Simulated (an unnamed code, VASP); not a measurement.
# HfO2 in two plane-wave programs, part 2 of 2

Wanted: the spread between two codes on one cell, functional and k mesh. The cell is taken from a series of runs on this material, whose earlier steps may have relaxed, scaled, displaced or heated it; both programs get it as it stands.

VASP 6.6.1 and the unnamed code.

So far: Starting point; VASP: relaxation of cell and atoms, PBE with D3(BJ); the unnamed code: relaxation of cell and atoms, PBE with D3(BJ); Comparison.

### Step 5. VASP: relaxation of cell and atoms, r2SCAN

Level of this step: r2SCAN; plane waves and PAW (Hf_pv, O) (VASP).

The relaxed volume is the usual yardstick between codes: in a stiff, nearly cubic crystal its relative difference is about their pressure difference at one cell divided by the bulk modulus.

INCAR

```
SYSTEM = HfO2
PREC = Accurate
ENCUT = 660
EDIFF = 1E-07
NELM = 120
ISMEAR = 0
SIGMA = 0.01
LREAL = .FALSE.
ALGO = Normal
METAGGA = R2SCAN
LASPH = .TRUE.
NBANDS = 17
LORBIT = 11
LWAVE = .FALSE.
LCHARG = .FALSE.
ISIF = 3
IBRION = 2
NSW = 80
EDIFFG = -0.005
GGA_COMPAT = .FALSE.
NELMIN = 4
EFERMI = MIDGAP
LMIXTAU = .TRUE.
KPAR = 2
```

POSCAR

```
HfO2
1.0
    0.0000000000      2.5218800000      2.5218800000
    2.5218800000      0.0000000000      2.5218800000
    2.5218800000      2.5218800000      0.0000000000
Hf O
1 2
Direct
    0.0000000000      0.0000000000      0.0000000000
    0.2500000000      0.2500000000      0.2500000000
    0.7499998017      0.7499998017      0.7499998017
```

KPOINTS

```
Automatic mesh
0
Gamma
8 8 8
0 0 0
```

Potentials, in the order of the species: Hf_pv and O (PBE family, release 64).

The run is started by

```bash
$ mpirun -np 2 vasp_std
```

Numbers of over 12 decimals in the logs are rounded to 6 here.

The log of the run:

```text
[banner, memory and clock lines left out]
running    2 mpi-ranks, on    1 nodes
[...]
|                                                                             |
|               ----> ADVICE to this user running VASP <----                  |
|                                                                             |
|     You enforced a specific xc type in the INCAR file but a different       |
|     [... a line on the potential file left out ...]
|     I HOPE YOU KNOW WHAT YOU ARE DOING!                                     |
|                                                                             |

 LDA part: xc-table for (None), standard interpolation
 POSCAR, INCAR and KPOINTS ok, starting setup
[...]
entering main loop
       N       E                     dE             d eps       ncg     rms          rms(c)
DAV:   1     0.707492346187E+02    0.70749E+02   -0.15139E+04   986   0.160E+03
DAV:   2    -0.759387632843E+02   -0.14669E+03   -0.14090E+03  1306   0.339E+02
DAV:   3    -0.806078097737E+02   -0.46690E+01   -0.46556E+01  1162   0.545E+01
DAV:   4    -0.806353305737E+02   -0.27521E-01   -0.27515E-01  1268   0.461E+00
[...]
DAV:  19    -0.685649308760E+02    0.23803E-06   -0.22919E-08   631   0.202E-03    0.196E-03
DAV:  20    -0.685649309798E+02   -0.10375E-06   -0.13565E-08   532   0.125E-03    0.856E-04
DAV:  21    -0.685649309819E+02   -0.21196E-08   -0.67199E-09   529   0.910E-04
   1 F= -.68564931E+02 E0= -.68564931E+02  d E =-.685649E+02
[... from here on, the cycles between the ionic steps are left out ...]
   2 F= -.68561995E+02 E0= -.68561995E+02  d E =0.293616E-02
   3 F= -.68566331E+02 E0= -.68566331E+02  d E =-.139966E-02
   4 F= -.68566330E+02 E0= -.68566330E+02  d E =-.139881E-02
[...]
reached required accuracy - stopping structural energy minimisation
```

From OUTCAR (step 5):

```text
  Total        0.0025431      0.0025431      0.0025431     -0.0000000     -0.0000000      0.0000000
  in kB        0.1279596      0.1279596      0.1279596     -0.0000000     -0.0000000      0.0000000
  external PRESSURE =       0.1279596 kB  Pullay stress =       0.0000000 kB

 POSITION                                       TOTAL-FORCE (eV/Angst)
 -----------------------------------------------------------------------------------
      2.51568      5.03136      2.51568         0.000000      0.000000      0.000000
      1.25784      1.25784      1.25784        -0.000000     -0.000000      0.000000
      3.77352      3.77352      3.77352        -0.000000     -0.000000     -0.000000
 -----------------------------------------------------------------------------------
    total drift:                                0.001161      0.001161      0.001161

  FREE ENERGIE OF THE ION-ELECTRON SYSTEM (eV)
  ---------------------------------------------------
  free  energy   TOTEN  =       -68.5663297920 eV

  energy  without entropy=      -68.5663297920  energy(sigma->0) =      -68.56632979

[... 2 parts as in an earlier step ...]

[... 2 further parts left out ...]
[key lines of the parts left out:]
E-fermi :   6.2855
```

### Step 6. The unnamed code: relaxation of cell and atoms, r2SCAN

The same cell, functional and mesh now go to the unnamed code, which takes its cutoff from its data sets.

The cell is taken from a series of runs on this material, whose earlier steps may have relaxed, scaled, displaced or heated it; both programs get it as it stands.

input.yaml

```yaml
crystal:
  lattice:
    - [0.0, 2.5218796354, 2.5218796354]
    - [2.5218796354, 0.0, 2.5218796354]
    - [2.5218796354, 2.5218796354, 0.0]
  atoms:
    - { symbol: Hf, position: [0.0, 0.0, 0.0] }
    - { symbol: O, position: [0.25, 0.25, 0.25] }
    - { symbol: O, position: [0.75, 0.75, 0.75] }
kpoints:
  mp_grid: { grid: [8, 8, 8] }
hamiltonian:
  xc: r2scan
scf:
  occupations: { method: fixed }
output:
  forces: true
  stress: true
  eigenvalues: true
relax:
  adjacent_minimum: "off"
  f_tol: 0.001
  max_steps: 60
  cell: { stress_tol: 0.01 }
```

The run is started by

```bash
$ dft run input.yaml --threads 4 --pin off --max-ram 16384MiB --backend cpu --events-out ev --progress --plain --runs-dir out
```

The log of the run:

```text
[...]
Crystal: 3 atoms, lattice volume = 32.078 Å³
Basis set: ecut = 500 eV, 869 PW (Γ), exchange–correlation on 108×108×108 points (64 copies of the dense FFT grid, shifted against one another)
Bands: 23, of which v1, the nominal top of the filled ones, is band 19 counted from 1 (18 counted from 0)
Symmetry: 48 space group operations
[...]
k-points: 29 of 512
[...]
k-point 28: bands = [... 15 lower, 13.1637, 13.1637, 14.3697, 15.6109, 21.1336, 21.5395, 23.5200, 23.5200]
--- Relaxed structure (3 steps of the walk, 3 accepted, 1 SCFs on fresh bases) ---
[...]
cell:  # Å, volume = 32.3600 Å³
    - [0, 2.529257, 2.529257]
    - [2.529257, 0, 2.529257]
    - [2.529257, 2.529257, 0]
  atoms:
    - { symbol: Hf, position: [0, 0, 0] }
    - { symbol: O, position: [0.250000, 0.250000, 0.250000] }
    - { symbol: O, position: [0.750000, 0.750000, 0.750000] }
[key lines of the parts left out:]
SCF converged after 7 iterations
Free energy (F): -16876.190555 eV
Fermi energy:    15.833554 eV
P = ⅓ Tr σ = -0.0077 GPa (-0.077 kbar)
```

Wall time 4.3 s (4 threads of Arm Neoverse V1, shared host); peak memory 0.43 GiB.

### Step 7. Comparison

What differs besides the data sets and the points named for the pairs above, as far as they apply: VASP keeps PBE cores, the unnamed code makes them for the functional; the data sets hold 38 valence electrons in the unnamed code (on its default PAW (the set named soft_2) files) and 22 in VASP; the cutoff is 500 eV in the unnamed code and 660 eV in VASP. Total energies have different zeros and are not compared.

Compared:

```csv
quantity,unnamed code,VASP,difference
volume (Å³),32.36,31.84,+1.63 %
"edge a after relaxation, in the typed setting (Å)",3.577,3.558,+0.54 %
```

### Step 8. Outcome

```yaml
difference_in_volume_relaxation_of_cell_and_atoms_pbe_with_d3_bj: 1.6 %
difference_in_volume_relaxation_of_cell_and_atoms_r2scan: 1.6 %
```

In words: The difference in volume is 1.6 % (relaxation of cell and atoms, r2SCAN), beyond the 1.2 % picked in this series as the mark of a large difference, as far as the stopping tolerances let one tell. The data sets hold unlike numbers of valence electrons (38 in the unnamed code and 22 in VASP), so part of the differences may come from the potentials. What causes the difference of the relaxation of cell and atoms, PBE with D3(BJ) pair stays open here. What causes the difference of the relaxation of cell and atoms, r2SCAN pair stays open here. Such differences can come from data sets, numerical settings and the points named under the comparisons, not from the functional's error against experiment.

[Lines on the potential files, build, host, timing and source positions are cut from VASP's logs without a mark.]

[Logs are printed without paths, hosts, clocks, repeated set-up lines and the standing remarks that a program may print on its own settings, such as how far it seeks lower states.]

[Hosts, paths, dates, database ids (printed as entryN), source tags and the programs' standing remarks are cut or masked in the printed files.]

[VASP runs that did not converge can be left out without a line of their own.]
